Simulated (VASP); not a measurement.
# Al2Au with r2SCAN + rVV10: from relaxation to properties, part 3 of 4

Wanted: the relaxed cell of Al2Au and its properties. The start is a cell from a database of measured crystal structures.

VASP 6.6.1; r2SCAN with rVV10; plane waves and PAW (Al, Au).

Still holding for the runs below: This run has no spin polarisation. Its electron count is odd, so without a moment it is a metal by construction. The k-mesh is coarse for a metal.

So far. Step 3 (Full relaxation (r2SCAN + rVV10)): It ends with forces that vanish by symmetry and a pressure of 0.05 GPa. The volume lies -0.3 % from that of the database's start, which holds the thermal and zero-point expansion of its experiment. The relaxed cell has a = 5.993 Å (conventional setting).

## (4) Single point with fields (r2SCAN + rVV10)

The relaxed cell gets a fresh self-consistent run, on a basis set for its own volume, to fix the density and to check the remaining stress.

INCAR reads:

```
SYSTEM = Al2Au
PREC = Accurate
ENCUT = 400
EDIFF = 1E-06
NELM = 100
ISMEAR = 1
SIGMA = 0.2
LREAL = .FALSE.
ALGO = Normal
METAGGA = R2SCAN
LUSE_VDW = .TRUE.
IVDW_NL = 2
BPARAM = 11.95
CPARAM = 0.0093
LASPH = .TRUE.
NBANDS = 14
LORBIT = 11
LWAVE = .FALSE.
LCHARG = .TRUE.
ISIF = 2
LELF = .TRUE.
LVHAR = .TRUE.
```

POSCAR reads:

```
Al2Au
1.0
    0.0000000000      2.9965661123      2.9965661123
    2.9965661123      0.0000000000      2.9965661123
    2.9965661123      2.9965661123      0.0000000000
Al Au
2 1
Direct
    0.2500000000      0.2500000000      0.2500000000
    0.7500000000      0.7500000000      0.7500000000
    0.0000000000      0.0000000000      0.0000000000
```

KPOINTS reads:

```
Automatic mesh
0
Gamma
6 6 6
0 0 0
```

The projector-augmented-wave data sets are Al and Au (PBE family, release 64).

Launch:

```console
$ mpirun -np 2 vasp_std
```

Log:

```text
[banner, memory and clock lines left out]
running    2 mpi-ranks, on    1 nodes
 distrk:  each k-point on    2 cores,    1 groups
 distr:  one band on    1 cores,    2 groups

 POSCAR found type information on POSCAR AlAu
 POSCAR found :  2 types and       3 ions
 [... a notice as in an earlier step ...]

 [... a notice as in an earlier step ...]

 LDA part: xc-table for (None), standard interpolation
 POSCAR, INCAR and KPOINTS ok, starting setup
 FFT: planning ... GRIDC
 FFT: planning ... GRID_SOFT
 FFT: planning ... GRID
 WAVECAR not read
 entering main loop
       N       E                     dE             d eps       ncg     rms          rms(c)
Total rVV10 correction in eV:      0.4115283    23.2542185
DAV:   1    -0.177597943811E+01   -0.17760E+01   -0.65180E+03   456   0.850E+02
DAV:   2    -0.691071645433E+02   -0.67331E+02   -0.60432E+02   548   0.175E+02
DAV:   3    -0.705147684302E+02   -0.14076E+01   -0.14004E+01   580   0.254E+01
DAV:   4    -0.705253755367E+02   -0.10607E-01   -0.10606E-01   520   0.259E+00
DAV:   5    -0.705255696176E+02   -0.19408E-03   -0.19408E-03   606   0.362E-01    0.103E+01
Total rVV10 correction in eV:      0.3935504    23.2542183
DAV:   6    -0.652335936656E+02    0.52920E+01   -0.77188E+00   502   0.302E+01    0.558E+00
Total rVV10 correction in eV:      0.3961676    23.2542182
DAV:   7    -0.651513450572E+02    0.82249E-01   -0.32474E-01   490   0.622E+00    0.240E+00
Total rVV10 correction in eV:      0.3973154    23.2542182
DAV:   8    -0.651465790674E+02    0.47660E-02   -0.45584E-02   514   0.161E+00    0.535E-01
Total rVV10 correction in eV:      0.3973876    23.2542182
DAV:   9    -0.651451034785E+02    0.14756E-02   -0.14357E-02   532   0.138E+00    0.182E-01
Total rVV10 correction in eV:      0.3975237    23.2542182
DAV:  10    -0.651452183342E+02   -0.11486E-03   -0.46066E-04   526   0.167E-01    0.140E-01
Total rVV10 correction in eV:      0.3976748    23.2542182
DAV:  11    -0.651451506234E+02    0.67711E-04   -0.15612E-04   508   0.118E-01    0.169E-02
Total rVV10 correction in eV:      0.3976757    23.2542182
DAV:  12    -0.651451591737E+02   -0.85503E-05   -0.45489E-06   580   0.171E-02    0.522E-03
Total rVV10 correction in eV:      0.3976877    23.2542182
DAV:  13    -0.651451579972E+02    0.11765E-05   -0.44095E-07   320   0.497E-03    0.122E-03
Total rVV10 correction in eV:      0.3976881    23.2542182
DAV:  14    -0.651451572566E+02    0.74066E-06   -0.25274E-08   260   0.139E-03
Total rVV10 correction in eV:      0.3976888    23.2542182
Total rVV10 correction in eV:      0.3976886    23.2542182
   1 F= -.65145157E+02 E0= -.65144468E+02  d E =-.206895E-02
```

Wall time 22 s (2 MPI ranks of Intel Xeon 6975P-C (Granite Rapids), shared host); peak memory 0.38 GiB.

From OUTCAR (step 4):

```text
  LATTYP: Found a face centered cubic cell.
 ALAT       =     5.9931322246

The static configuration has the point symmetry O_h .

 Found     16 irreducible k-points:

   ENCUT  =  400.0 eV  29.40 Ry    5.42 a.u.   6.91  6.91  6.91*2*pi/ulx,y,z

   NELECT =      17.0000    total number of electrons

 E-fermi :   7.6419

 k-point     1 :       0.0000    0.0000    0.0000
  band No.  band energies     occupation
    ...
      2       0.7842      2.00000
      3       0.7842      2.00000
      4       0.7842      2.00000
      5       1.7931      2.00000
      6       1.7931      2.00000
      7      10.6637     -0.00000
      8      10.7835     -0.00000
      9      10.7835     -0.00000
     10      10.7835     -0.00000
     11      11.9400      0.00000
    ...

 k-point     2 :       0.1667    0.0000    0.0000
  band No.  band energies     occupation
    ...
      3       0.8747      2.00000
      4       0.8747      2.00000
      5       1.7811      2.00000
      6       1.7811      2.00000
      7       7.4307      2.05998
      8       9.7580     -0.00000
      9       9.7580     -0.00000
     10      10.8956     -0.00000
     11      12.7463      0.00000
     12      12.7463      0.00000
    ...

  Total        0.0141355      0.0141355      0.0141355      0.0000000      0.0000000     -0.0000000
  in kB        0.4208421      0.4208421      0.4208421      0.0000000      0.0000000     -0.0000000
  external PRESSURE =       0.4208421 kB  Pullay stress =       0.0000000 kB

  energy-cutoff  :      400.00
  volume of cell :       53.81
      direct lattice vectors                 reciprocal lattice vectors
     0.000000000  2.996566112  2.996566112    -0.166857657  0.166857657  0.166857657
     2.996566112  0.000000000  2.996566112     0.166857657 -0.166857657  0.166857657
     2.996566112  2.996566112  0.000000000     0.166857657  0.166857657 -0.166857657

 POSITION                                       TOTAL-FORCE (eV/Angst)
 -----------------------------------------------------------------------------------
      1.49828      1.49828      1.49828        -0.000000     -0.000000     -0.000000
      4.49485      4.49485      4.49485         0.000000      0.000000      0.000000
      0.00000      0.00000      0.00000        -0.000000     -0.000000      0.000000
 -----------------------------------------------------------------------------------
    total drift:                               -0.000000     -0.000000      0.000000

  FREE ENERGIE OF THE ION-ELECTRON SYSTEM (eV)
  ---------------------------------------------------
  free  energy   TOTEN  =       -65.1451572566 eV

  energy  without entropy=      -65.1430883040  energy(sigma->0) =      -65.14446761

[... 6 parts as in an earlier step ...]

[... 5 further parts left out ...]
```

Numbers from this step:

| Property | Result |
| --- | --- |
| SCF cycles | 14 |
| pressure | 0.04208 GPa |

Valence electrons inside each PAW sphere by angular momentum. Sphere charges, by row:

| atom | s (e) | p (e) | d (e) | tot (e) |
| --- | --- | --- | --- | --- |
| Al1 | 0.39 | 0.373 | 0 | 0.762 |
| Al2 | 0.39 | 0.373 | 0 | 0.762 |
| Au3 | 0.758 | 0.733 | 8.532 | 10.02 |

ELF in the ac plane of a cell with a along [110], b along [-110] and c along [001] of the cube at fractional y = 0.000, with atoms of Al and Au within 0.2 Å of it. It is the smooth field of the valence electrons, not physical close to the nuclei.

Ten even steps from '_' (0.01) to '@' (0.66), each cell a mean:
```
__..==**%%%%%%%%##++--____..==**%%%%%%%%##++--__
--==**%%@@%%**@@@@##++----==**%%@@%%**@@@@##++--
++++##@@@@==::**@@%%**++++++##@@@@==::**@@%%**++
++++##%%++____::##%%**++++++##%%++____::##%%**++
====++++::____..==**++======++++::____..==**++==
..::------------==--::....::------------==--::..
____..--++####**==::..______..--++####**==::..__
____..--++##%%##==..________..--++##%%##==..____
____..--++##%%##==::________..--++##%%##==::____
__..::--++****++==::..____..::--++****++==::..__
::--====--....::--==--::::--====--....::--==--::
==++****--____..++##**++==++****--____..++##**++
++++##@@**..__==@@%%**++++++##@@**..__==@@%%**++
++++**@@@@++==%%@@##**++++++**@@@@++==%%@@##**++
..::++##%%%%%%@@%%**==....::++##%%%%%%@@%%**==..
..__==**##%%%%%%**++::__..__==**##%%%%%%**++::__
```
Columns run along a (8.5 Å), rows up along c (6.0 Å), edges of the conventional cell, whose origin can differ from the input's. Atoms in or near the plane, at fractional coordinates: Al at (0.25, 0.25), Al at (0.75, 0.25), Al at (0.25, 0.75), Al at (0.75, 0.75), Au at (0.00, 0.00), Au at (0.50, 0.00).

Valence density in the ac plane of a cell with a along [110], b along [-110] and c along [001] of the cube at fractional y = 0.000, with atoms of Al and Au within 0.2 Å of it. It is the smooth field of the valence electrons, not physical close to the nuclei.

Values in e/Å³, 9 rows by 16 columns, each cell a mean:
```
2.9 1.3 0.4 0.2 0.2 0.3 0.9 2.5 2.9 1.3 0.4 0.2 0.2 0.3 0.9 2.5
0.6 0.4 0.3 0.1 0.1 0.2 0.3 0.6 0.6 0.4 0.3 0.1 0.1 0.2 0.3 0.6
0.1 0.1 0.2 0.1 0.1 0.1 0.1 0.1 0.1 0.1 0.2 0.1 0.1 0.1 0.1 0.1
0.0 0.1 0.1 0.2 0.2 0.1 0.1 0.0 0.0 0.1 0.1 0.2 0.2 0.1 0.1 0.0
0.0 0.0 0.1 0.2 0.2 0.1 0.1 0.0 0.0 0.0 0.1 0.2 0.2 0.1 0.1 0.0
0.0 0.1 0.1 0.2 0.2 0.1 0.1 0.1 0.0 0.1 0.1 0.2 0.2 0.1 0.1 0.1
0.2 0.2 0.2 0.1 0.0 0.2 0.2 0.2 0.2 0.2 0.2 0.1 0.0 0.2 0.2 0.2
1.0 0.6 0.3 0.2 0.1 0.3 0.4 0.9 1.0 0.6 0.3 0.2 0.1 0.3 0.4 0.9
3.4 1.6 0.4 0.2 0.2 0.3 1.1 2.9 3.4 1.6 0.4 0.2 0.2 0.3 1.1 2.9
```
Columns run along a (8.5 Å), rows up along c (6.0 Å), edges of the conventional cell, whose origin can differ from the input's. Atoms in or near the plane, at fractional coordinates: Al at (0.25, 0.25), Al at (0.75, 0.25), Al at (0.25, 0.75), Al at (0.75, 0.75), Au at (0.00, 0.00), Au at (0.50, 0.00).

Electrostatic potential energy in the ac plane of a cell with a along [110], b along [-110] and c along [001] of the cube at fractional y = 0.000, with atoms of Al and Au within 0.2 Å of it. With pseudopotentials it is smooth inside the atoms' cores, unlike the true potential.

Ten even steps from '0' (-83 eV) to '9' (4 eV), each cell a mean:
```
136999999742136999999742
458988789864458988789864
889873258998889873258998
999850027999999850027999
999851037999999851037999
999986578999999986578999
999998899999999998899999
999999999999999999999999
999999999999999999999999
999988789999999988789999
999873258999999873258999
999850027999999850027999
999851037999999851037999
678986578986678986578986
247998899853247998899853
125899999731125899999731
```
Columns run along a (8.5 Å; values clipped at the 3rd and 97th percentile), rows up along c (6.0 Å), edges of the conventional cell, whose origin can differ from the input's. Atoms in or near the plane, at fractional coordinates: Al at (0.25, 0.25), Al at (0.75, 0.25), Al at (0.25, 0.75), Al at (0.75, 0.75), Au at (0.00, 0.00), Au at (0.50, 0.00).

In this run the pressure is 0.04 GPa, small enough to go on.

## (5) Bands along the symmetry lines (r2SCAN + rVV10)

The mesh alone shows little of the dispersion and can miss band extrema, so KPOINTS_OPT adds a path through the symmetry points after the self-consistent cycle.

INCAR: that of step 4 with these lines changed.

```diff
@@ -15,8 +15,6 @@
 LASPH = .TRUE.
-NBANDS = 14
+NBANDS = 21
 LORBIT = 11
 LWAVE = .FALSE.
-LCHARG = .TRUE.
-ISIF = 2
-LELF = .TRUE.
-LVHAR = .TRUE.
+LCHARG = .FALSE.
+KPAR = 2
```

POSCAR is that of step 4.

KPOINTS is that of step 4.

KPOINTS_OPT reads:

```
Line mode
16
Line-mode
Reciprocal
  0.00000000   0.00000000   0.00000000 GAMMA
  0.50000000   0.00000000   0.50000000 X

  0.50000000   0.00000000   0.50000000 X
  0.50000000   0.25000000   0.75000000 W

  0.50000000   0.25000000   0.75000000 W
  0.37500000   0.37500000   0.75000000 K

  0.37500000   0.37500000   0.75000000 K
  0.00000000   0.00000000   0.00000000 GAMMA

  0.00000000   0.00000000   0.00000000 GAMMA
  0.50000000   0.50000000   0.50000000 L

  0.50000000   0.50000000   0.50000000 L
  0.62500000   0.25000000   0.62500000 U

  0.62500000   0.25000000   0.62500000 U
  0.50000000   0.25000000   0.75000000 W

  0.50000000   0.25000000   0.75000000 W
  0.50000000   0.50000000   0.50000000 L

  0.50000000   0.50000000   0.50000000 L
  0.37500000   0.37500000   0.75000000 K

  0.62500000   0.25000000   0.62500000 U
  0.50000000   0.00000000   0.50000000 X
```

Launch:

```console
$ mpirun -np 2 vasp_std
```

Log:

```text
[... set-up lines as in an earlier step ...]
 entering main loop
       N       E                     dE             d eps       ncg     rms          rms(c)
Total rVV10 correction in eV:      0.4115283    23.2542185
Total rVV10 correction in eV:      0.4115283    23.2542185
DAV:   1    -0.997781107112E+01   -0.99778E+01   -0.58135E+03   688   0.554E+02
DAV:   2    -0.691693807120E+02   -0.59192E+02   -0.54410E+02   767   0.135E+02
DAV:   3    -0.705138487037E+02   -0.13445E+01   -0.13355E+01   821   0.183E+01
DAV:   4    -0.705253424068E+02   -0.11494E-01   -0.11493E-01   762   0.193E+00
DAV:   5    -0.705255691225E+02   -0.22672E-03   -0.22672E-03   826   0.280E-01    0.103E+01
Total rVV10 correction in eV:      0.3935498    23.2542183
Total rVV10 correction in eV:      0.3935498    23.2542183
DAV:   6    -0.652379962326E+02    0.52876E+01   -0.51157E+00   712   0.201E+01    0.544E+00
Total rVV10 correction in eV:      0.3962604    23.2542182
Total rVV10 correction in eV:      0.3962604    23.2542182
DAV:   7    -0.651507251989E+02    0.87271E-01   -0.21793E-01   727   0.392E+00    0.240E+00
Total rVV10 correction in eV:      0.3972962    23.2542182
Total rVV10 correction in eV:      0.3972962    23.2542182
DAV:   8    -0.651462215290E+02    0.45037E-02   -0.31026E-02   757   0.103E+00    0.526E-01
Total rVV10 correction in eV:      0.3974172    23.2542182
Total rVV10 correction in eV:      0.3974172    23.2542182
DAV:   9    -0.651451196312E+02    0.11019E-02   -0.91976E-03   806   0.859E-01    0.157E-01
Total rVV10 correction in eV:      0.3975521    23.2542182
Total rVV10 correction in eV:      0.3975521    23.2542182
DAV:  10    -0.651452014494E+02   -0.81818E-04   -0.36226E-04   777   0.105E-01    0.109E-01
Total rVV10 correction in eV:      0.3976679    23.2542182
Total rVV10 correction in eV:      0.3976679    23.2542182
DAV:  11    -0.651451547044E+02    0.46745E-04   -0.68189E-05   814   0.549E-02    0.989E-03
Total rVV10 correction in eV:      0.3976759    23.2542182
Total rVV10 correction in eV:      0.3976759    23.2542182
DAV:  12    -0.651451584997E+02   -0.37954E-05   -0.30181E-06   777   0.123E-02    0.550E-03
Total rVV10 correction in eV:      0.3976883    23.2542182
Total rVV10 correction in eV:      0.3976883    23.2542182
DAV:  13    -0.651451574695E+02    0.10302E-05   -0.48011E-07   526   0.386E-03    0.835E-04
Total rVV10 correction in eV:      0.3976880    23.2542182
Total rVV10 correction in eV:      0.3976880    23.2542182
DAV:  14    -0.651451570988E+02    0.37074E-06   -0.15362E-08   426   0.807E-04
Total rVV10 correction in eV:      0.3976887    23.2542182
Total rVV10 correction in eV:      0.3976887    23.2542182
Total rVV10 correction in eV:      0.3976888    23.2542182
Total rVV10 correction in eV:      0.3976888    23.2542182
   1 F= -.65145157E+02 E0= -.65144467E+02  d E =-.206895E-02
 Start KPOINTS_OPT (optional k-point list driver)
k-point batch [1-16\160]
       N       E                     dE             ncg
DAV:   1     0.162132254898E+04   -0.22210E+04      696
DAV:   2     0.677506554351E+03   -0.94382E+03      762
DAV:   3     0.655817978377E+03   -0.21689E+02      850
DAV:   4     0.655582557300E+03   -0.23542E+00      767
DAV:   5     0.655577082071E+03   -0.54752E-02      812
DAV:   6     0.655576925034E+03   -0.15704E-03      778
DAV:   7     0.655576920093E+03   -0.49408E-05      812
DAV:   8     0.655576919959E+03   -0.13394E-06      519
[...]
k-point batch [145-160\160]
       N       E                     dE             ncg
DAV:   1     0.144982648444E+04   -0.65739E+04      704
DAV:   2     0.524490333870E+03   -0.92534E+03      765
DAV:   3     0.506711706283E+03   -0.17779E+02      928
DAV:   4     0.506496228983E+03   -0.21548E+00      787
DAV:   5     0.506490894633E+03   -0.53344E-02      865
DAV:   6     0.506490733030E+03   -0.16160E-03      874
DAV:   7     0.506490727519E+03   -0.55111E-05      857
DAV:   8     0.506490727357E+03   -0.16210E-06      552
```

The job ended after 83 s (2 MPI ranks; peak memory 0.49 GiB; 2.5 min of CPU time).

Parts of OUTCAR (step 5):

```text
   k-points           NKPTS =     16   k-points in BZ     NKDIM =     16   number of bands    NBANDS=     21

   NELECT =      17.0000    total number of electrons

 E-fermi :   7.6419

 k-point     6 :       0.3333    0.1667    0.0000
  band No.  band energies     occupation
    ...
      5       1.6343      2.00000
      6       1.9466      2.00000
      7       5.1234      2.00000
      8       7.4597      2.02642
      9       7.6392      1.02245
     10      10.3441     -0.00000
     11      12.0630      0.00000
     12      13.7302      0.00000
     13      13.9320      0.00000
     14      14.2240      0.00000
    ...

  Total        0.0141303      0.0141303      0.0141303      0.0000000      0.0000000      0.0000000
  in kB        0.4206888      0.4206888      0.4206888      0.0000000      0.0000000      0.0000000
  external PRESSURE =       0.4206888 kB  Pullay stress =       0.0000000 kB

 POSITION                                       TOTAL-FORCE (eV/Angst)
 -----------------------------------------------------------------------------------
      1.49828      1.49828      1.49828        -0.000000      0.000000      0.000000
      4.49485      4.49485      4.49485         0.000000     -0.000000     -0.000000
      0.00000      0.00000      0.00000        -0.000000     -0.000000      0.000000
 -----------------------------------------------------------------------------------
    total drift:                               -0.000000     -0.000000      0.000000

  FREE ENERGIE OF THE ION-ELECTRON SYSTEM (eV)
  ---------------------------------------------------
  free  energy   TOTEN  =       -65.1451570988 eV

  energy  without entropy=      -65.1430881498  energy(sigma->0) =      -65.14446745

[... 13 parts as in an earlier step ...]

[... 3 further parts left out ...]
```

Spin-orbit coupling is off here; with elements this heavy it splits and shifts levels by tenths of an eV or more.

Numbers from this step:

* bands: 21
* pressure: 0.04207 GPa

The electronic bands at the labelled points (eV, zero at the Fermi level; # counts the bands kept):

```csv
point,#6,#7,#8,#9,#10,#11,#12,#13
Γ,-5.85,3.02,3.14,3.14,3.14,4.30,4.30,4.30
0.53 of the way,-5.67,-1.30,-0.56,-0.56,1.97,3.15,7.65,7.79
X,-5.51,-5.22,-2.17,-2.17,1.70,2.44,8.12,10.77
0.53 of the way,-5.37,-5.18,-2.96,-2.19,2.76,3.52,6.67,8.57
W,-5.39,-4.12,-4.12,-2.20,4.61,4.61,5.71,5.77
0.53 of the way,-5.52,-4.60,-3.57,-1.82,3.05,4.96,5.82,7.43
K,-5.74,-4.73,-3.46,-1.38,2.25,4.83,6.50,8.59
0.47 of the way,-5.71,-2.43,-1.59,1.37,3.67,4.76,5.01,6.14
Γ,-5.85,3.02,3.14,3.14,3.14,4.30,4.30,4.30
0.47 of the way,-5.85,-1.66,1.60,1.60,3.40,4.85,4.85,5.28
L,-5.71,-5.65,0.43,0.43,3.89,4.20,4.21,4.21
0.47 of the way,-5.74,-5.26,-1.52,-0.26,2.81,5.07,5.61,6.59
U,-5.74,-4.73,-3.46,-1.38,2.25,4.83,6.50,8.59
0.53 of the way,-5.49,-4.56,-3.62,-1.91,3.25,5.01,5.67,7.21
W,-5.39,-4.12,-4.12,-2.20,4.61,4.61,5.71,5.77
0.53 of the way,-5.65,-5.13,-1.86,-0.65,3.32,4.32,6.39,6.93
L,-5.71,-5.65,0.43,0.43,3.89,4.20,4.21,4.21
0.53 of the way,-5.75,-5.14,-1.90,-0.42,2.70,5.27,5.91,6.69
K,-5.74,-4.73,-3.46,-1.38,2.25,4.83,6.50,8.59
jump to U,-5.74,-4.73,-3.46,-1.38,2.25,4.83,6.50,8.59
0.53 of the way,-5.56,-5.36,-2.64,-1.99,1.97,2.99,7.54,10.02
X,-5.51,-5.22,-2.17,-2.17,1.70,2.44,8.12,10.77
```

Of the projections kept (Al, Au), the largest for each band there; the rest of the weight can lie on other orbitals:

```
point       #6       #7       #8       #9      #10      #11      #12      #13
    Γ  Au 1.00  Al 1.00  Au 0.94  Au 0.94  Au 0.94  Au 0.51  Al 0.50  Al 0.50
    X  Au 1.00  Au 0.97  Al 0.53  Al 0.53  Au 0.54  Au 0.91        -  Al 0.87
    W  Au 0.98  Au 0.70  Au 0.70  Au 0.74  Al 0.63  Al 0.63  Au 0.67  Au 0.93
    K  Au 0.99  Au 0.78  Au 0.76  Au 0.55  Au 0.58  Au 0.60  Al 0.71  Al 0.85
    Γ  Au 1.00  Al 1.00  Au 0.94  Au 0.94  Au 0.94  Al 0.50  Al 0.50  Al 0.50
    L  Au 1.00  Au 0.97  Au 0.56  Au 0.56  Al 1.00  Au 0.57  Au 0.55  Au 0.55
```

There is no gap at this level.

(Part 3 of 4 ends here.)

[Lines on the potential files, build, host, timing and source positions are cut from VASP's logs without a mark.]

[Logs are printed without paths, hosts, clocks, repeated set-up lines and the standing remarks that a program may print on its own settings, such as how far it seeks lower states.]

[Hosts, paths, dates, database ids (printed as entryN), source tags and the programs' standing remarks are cut or masked in the printed files.]

[A measured line is paired with the nearest computed mode of its activity, which favours agreement.]

[In band tables of VASP the shares of atoms and orbitals are scaled to a sum of 1 inside the atoms' spheres.]
